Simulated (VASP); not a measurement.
# LaMg2 (Fd-3m) in VASP: further runs

Runs on LaMg2. Level: r2SCAN. Tasks: single point.

All numbers are computed with VASP 6.6.1; they aren't measurements. Logs are shortened: lines on timing, memory, paths and dates and some standing lists are left out, and cuts for length are marked.

## 1. The cell of the first run

The structure is cubic, space group Fd-3m (No. 227). Conventional cell: a = 8.918 Å, b = 8.918 Å, c = 8.918 Å, α = 90.00°, β = 90.00°, γ = 90.00°. Within 4.9 Å of La (site symmetry -43m) lie 12 Mg at 3.70 Å and 4 La at 3.86 Å. Mg (site symmetry -3m) has 6 Mg at 3.15 Å and 6 La at 3.70 Å within 4.1 Å.

## 2. Single point, r2SCAN

File POSCAR:

```
LaMg2
1.0
    0.0000000000      4.4591478100      4.4591478100
    4.4591478100      0.0000000000      4.4591478100
    4.4591478100      4.4591478100      0.0000000000
La Mg
2 4
Direct
    0.7500000000      0.7500000000      0.7500000000
    0.5000000000      0.5000000000      0.5000000000
    0.1250000000      0.1250000000      0.1250000000
    0.6250000000      0.1250000000      0.1250000000
    0.1250000000      0.1250000000      0.6250000000
    0.1250000000      0.6250000000      0.1250000000
```

File INCAR.step1:

```
PREC = Accurate
ENCUT = 520
ISMEAR = -1
SIGMA = 0.1
LREAL = F
LASPH = T
NELM = 100
NBANDS = 24
GGA = PE
ALGO = Normal
EDIFF = 1E-4
LWAVE = T
LCHARG = F
```

File INCAR.step2:

```
PREC = Accurate
ENCUT = 520
EDIFF = 1E-6
ISMEAR = -1
SIGMA = 0.1
LREAL = F
LASPH = T
NELM = 100
ALGO = Normal
ISIF = 2
LWAVE = F
LCHARG = T
METAGGA = R2SCAN
LMIXTAU = T
LELF = T
LVHAR = T
NBANDS = 24
ISTART = 1
```

File KPOINTS:

```
regular mesh
0
Gamma
  7 7 7
```

Potentials or basis: VASP PAW PBE potentials, release 64 (La, Mg).

Command:

```bash
$ cat potpaw_PBE.64/La/POTCAR potpaw_PBE.64/Mg/POTCAR > POTCAR
$ cp INCAR.step1 INCAR
$ mpirun -np 1 vasp_std > vasp.out
$ cp INCAR.step2 INCAR
$ mpirun -np 1 vasp_std > vasp.out
```

OUTCAR:

```text
PREC = Accurate
   ENCUT = 520
   EDIFF = 1E-6
   ISMEAR = -1
   LREAL = F
   LASPH = T
   NELM = 100
   ISIF = 2
   METAGGA = R2SCAN
   ISTART = 1

 ion  position               nearest neighbor table
   1  0.750  0.750  0.750-
   2  0.500  0.500  0.500-
   3  0.125  0.125  0.125-   4 3.15   5 3.15   6 3.15   5 3.15   6 3.15   4 3.15
   4  0.625  0.125  0.125-   3 3.15   5 3.15   6 3.15   3 3.15   5 3.15   6 3.15
   5  0.125  0.125  0.625-   3 3.15   3 3.15   4 3.15   6 3.15   6 3.15   4 3.15
   6  0.125  0.625  0.125-   3 3.15   5 3.15   3 3.15   4 3.15   5 3.15   4 3.15

  LATTYP: Found a face centered cubic cell.
 ALAT       =     8.9182956200

  Lattice vectors:

 A1 = (   0.0000000000,   4.4591478100,   4.4591478100)
 A2 = (   4.4591478100,   0.0000000000,   4.4591478100)
 A3 = (   4.4591478100,   4.4591478100,   0.0000000000)

Analysis of symmetry for initial positions (statically):
=====================================================================
 Subroutine PRICEL returns:
 Original cell was already a primitive cell.

 Routine SETGRP: Setting up the symmetry group for a
 face centered cubic supercell.

 Subroutine GETGRP returns: Found 48 space group operations
 (whereof 24 operations were pure point group operations)
 out of a pool of 48 trial point group operations.

The static configuration has the point symmetry T_d .
 The point group associated with its full space group is O_h .

Analysis of symmetry for dynamics (positions and initial velocities):
=====================================================================
 Subroutine PRICEL returns:
 Original cell was already a primitive cell.

 Routine SETGRP: Setting up the symmetry group for a
 face centered cubic supercell.

 Subroutine GETGRP returns: Found 48 space group operations
 (whereof 24 operations were pure point group operations)
 out of a pool of 48 trial point group operations.

The dynamic configuration has the point symmetry T_d .
 The point group associated with its full space group is O_h .

 Subroutine INISYM returns: Found 48 space group operations
 (whereof 24 operations are pure point group operations),
 and found     1 'primitive' translations

----------------------------------------------------------------------------------------

                                     Primitive cell
[... 93 lines left out ...]
   NELM   =    100;   NELMIN=  2; NELMDL=  0     # of ELM steps
   EDIFF  = 0.1E-05   stopping-criterion for ELM
   LREAL  =      F    real-space projection
   EDIFFG = 0.1E-04   stopping-criterion for IOM
   NSW    =      0    number of steps for IOM
   IBRION =     -1    ionic relax: 0-MD 1-quasi-New 2-CG
   NFREE  =      0    steps in history (QN), initial steepest desc. (CG)
   ISIF   =      2    stress and relaxation
   ISYM   =      2    0-nonsym 1-usesym 2-fastsym
   POTIM  = 0.5000    time-step for ionic-motion
   TEBEG  =    0.0;   TEEND  =   0.0 temperature during run
   PSTRESS=    0.0 pullay stress
   NELECT =      30.0000    total number of electrons
   NUPDOWN=      -1.0000    fix difference up-down
   EMIN   =  10.00;   EMAX   =-10.00  energy-range for DOS
   EFERMI =   0.00;   METHOD = LEGACY
   ISMEAR =    -1;   SIGMA  =   0.10  broadening in eV -4-tet -1-fermi 0-gaus
   EFERMI_NEDOS =   21; number of points for ismear=-14 and -15
   IALGO  =     38    algorithm
   IMIX   =      4    mixing-type and parameters
     AMIX     =   0.40;   BMIX     =  1.00
     AMIX_MAG =   1.60;   BMIX_MAG =  1.00
  volume/ion in A,a.u.               =      29.56       199.45
  Fermi-wavevector in a.u.,A,eV,Ry     =   0.905427  1.711009 11.154027  0.819798
  Thomas-Fermi vector in A             =   2.028993
   LORBIT       =      0    0 simple, 1 ext, 2 COOP (PROOUT), +10 PAW based schemes
   METAGGA = R2SCAN    functional components
   LHFCALC =     F    Hartree Fock is set to
   AEXX    =    0.0000 exact exchange contribution
   IVDW    =     0    specifies the selected vdW correction
   LEPSILON=     F    determine dielectric tensor
   LRPA    =     F    only Hartree local field effects (RPA)
 non-spin polarized calculation
  energy-cutoff  :      520.00
  volume of cell :      177.33
 maximum number of plane-waves:      4805
   NGX = 23   NGY = 23   NGZ = 23

 number of electron      29.9999999 magnetization

 Free energy of the ion-electron system (eV)
  ---------------------------------------------------
  ext. energy  EPLUGINS =         0.00000000
  ---------------------------------------------------
  free energy    TOTEN  =       -77.04454953 eV

  energy without entropy =      -76.86836685  energy(sigma->0) =      -76.95645819

 E-fermi :   4.4547     XC(G=0):  -9.3080

 val. band max:        4.4532224542   @ k =   0.2857   0.1429   0.0000
 cond. band min:       4.4818718705   @ k =   0.4286   0.4286   0.0000
 fundamental gap:      0.0286494163
 Fermi energy:         4.4547385294

 k-point     1 :       0.0000    0.0000    0.0000
  band No.  band energies     occupation
      1     -29.9283      2.00000
      2     -29.8358      2.00000
      3     -13.2709      2.00000
      4     -13.2709      2.00000
      5     -13.2709      2.00000
      6     -12.9953      2.00000
[... 529 lines left out ...]
     23       6.2208      0.00000
     24       6.2889      0.00000

------------------------ aborting loop because EDIFF is reached ----------------------------------------

  FORCE on cell =-STRESS in cart. coord.  units (eV):
  Direction    XX          YY          ZZ          XY          YZ          ZX
  --------------------------------------------------------------------------------------
  -------------------------------------------------------------------------------------
  Total       -1.6855415     -1.6855415     -1.6855415      0.0000000      0.0000000      0.0000000
  in kB      -15.2287558    -15.2287558    -15.2287558      0.0000000      0.0000000      0.0000000
  external PRESSURE =     -15.2287558 kB  Pullay stress =       0.0000000 kB

 VOLUME and BASIS-vectors are now :
 -----------------------------------------------------------------------------
  energy-cutoff  :      520.00
  volume of cell :      177.33
      direct lattice vectors                 reciprocal lattice vectors
     0.000000000  4.459147810  4.459147810    -0.112129048  0.112129048  0.112129048
     4.459147810  0.000000000  4.459147810     0.112129048 -0.112129048  0.112129048
     4.459147810  4.459147810  0.000000000     0.112129048  0.112129048 -0.112129048

 POSITION                                       TOTAL-FORCE (eV/Angst)
 -----------------------------------------------------------------------------------
      6.68872      6.68872      6.68872        -0.000000     -0.000000     -0.000000
      4.45915      4.45915      4.45915         0.000000      0.000000      0.000000
      1.11479      1.11479      1.11479         0.000000     -0.000000     -0.000000
      1.11479      3.34436      3.34436         0.000000     -0.000000      0.000000
      3.34436      3.34436      1.11479         0.000000     -0.000000     -0.000000
      3.34436      1.11479      3.34436         0.000000     -0.000000      0.000000
 -----------------------------------------------------------------------------------
    total drift:                               -0.000000     -0.000000     -0.000000

  FREE ENERGIE OF THE ION-ELECTRON SYSTEM (eV)
  ---------------------------------------------------
  free  energy   TOTEN  =       -77.0445495258 eV

  energy  without entropy=      -76.8683668543  energy(sigma->0) =      -76.95645819
```

OSZICAR.step1:

```text
N       E                     dE             d eps       ncg     rms          rms(c)
DAV:   1     0.302623646304E+03    0.30262E+03   -0.99541E+03   960   0.131E+03
DAV:   2     0.429404223048E+02   -0.25968E+03   -0.25294E+03  1416   0.260E+02
DAV:   3    -0.128046508994E+02   -0.55745E+02   -0.53978E+02  1440   0.141E+02
DAV:   4    -0.165078386815E+02   -0.37032E+01   -0.34994E+01  1912   0.344E+01
DAV:   5    -0.168504388048E+02   -0.34260E+00   -0.32299E+00  1592   0.104E+01    0.344E+00
DAV:   6    -0.166258599989E+02    0.22458E+00   -0.19983E+00  1904   0.748E+00    0.185E+00
DAV:   7    -0.166240293873E+02    0.18306E-02   -0.11010E-01  1600   0.222E+00    0.115E+00
DAV:   8    -0.166290366806E+02   -0.50073E-02   -0.98902E-02  1808   0.221E+00    0.254E-01
DAV:   9    -0.166292551180E+02   -0.21844E-03   -0.54971E-03  1552   0.579E-01    0.132E-01
DAV:  10    -0.166294268558E+02   -0.17174E-03   -0.10664E-03  1840   0.271E-01    0.398E-02
DAV:  11    -0.166294244733E+02    0.23826E-05   -0.78819E-05   968   0.565E-02
   1 F= -.16629424E+02 E0= -.16524241E+02  d E =-.210367E+00
```

It took 18 min on 1 thread of Oxide Virtual Turin-like, shared host; peak memory 0.38 GiB.

Results:

```
Free energy            : -77.0445 eV
Pressure               : -1.5 GPa
Band gap on the k mesh : zero (bands 15 and 16 overlap by 0.94 eV)
```

Levels at points of the mesh, in eV from the Fermi level:
```tsv
k point	band 13	band 14	band 15	band 16	band 17	band 18
(0.00, 0.00, 0.00)	-0.85	-0.85	-0.85	-0.71	-0.71	-0.71
```

Caveat: the PAW data sets were made with another functional, which shifts forces and pressure a little; spin-orbit coupling is left out, which moves the levels of the heavy elements.

## 3. Single point, r2SCAN

This run uses another cell than the first one, of 30.12 Å³/atom.

Edit POSCAR of step 2 so:

```diff
@@ -2,5 +2,5 @@
 1.0
-    0.0000000000      4.4591478100      4.4591478100
-    4.4591478100      0.0000000000      4.4591478100
-    4.4591478100      4.4591478100      0.0000000000
+    0.0000000000      4.4875507900      4.4875507900
+    4.4875507900      0.0000000000      4.4875507900
+    4.4875507900      4.4875507900      0.0000000000
 La Mg
```

File INCAR.step1:

```
ALGO = Normal ; EDIFF = 1E-4
ENCUT = 520 ; GGA = PE
ISMEAR = -1 ; LASPH = True
LCHARG = False ; LREAL = False
LWAVE = True ; NBANDS = 24
NELM = 100 ; PREC = Accurate
SIGMA = 0.1
```

File INCAR.step2:

```
ALGO = Normal ; EDIFF = 1E-7
ENCUT = 520 ; ISIF = 2
ISMEAR = -1 ; ISTART = 1
LASPH = True ; LCHARG = False
LMIXTAU = True ; LREAL = False
LWAVE = False ; METAGGA = R2SCAN
NBANDS = 24 ; NELM = 100
PREC = Accurate ; SIGMA = 0.1
```

File KPOINTS:

```
k-points
0
Gamma
  7 7 7
```

Potentials or basis: VASP PAW PBE potentials, release 64 (La, Mg).

Command:

```bash
$ cat potpaw_PBE.64/La/POTCAR potpaw_PBE.64/Mg/POTCAR > POTCAR
$ cp INCAR.step1 INCAR
$ mpirun -np 1 vasp_std > vasp.out
$ cp INCAR.step2 INCAR
$ mpirun -np 1 vasp_std > vasp.out
```

It took 17 min on 1 thread of Oxide Virtual Turin-like, shared host; peak memory 0.38 GiB.

It converged, with:

* Free energy: -77.0059 eV
* Pressure: -2.1 GPa
* Band gap on the k mesh: zero (bands 15 and 16 overlap by 0.94 eV)

Levels at points of the mesh, in eV from the Fermi level:
| k point | band 12 | band 13 | band 14 | band 15 | band 16 | band 17 | band 18 | band 19 |
| --- | --- | --- | --- | --- | --- | --- | --- | --- |
| (0.00, 0.00, 0.00) | -0.99 | -0.84 | -0.84 | -0.84 | -0.71 | -0.71 | -0.71 | 1.35 |

Caveat: the PAW data sets were made with another functional, which shifts forces and pressure a little; spin-orbit coupling is left out, which moves the levels of the heavy elements.

The gap in the log of VASP goes by the Fermi energy; the results here count the filled bands.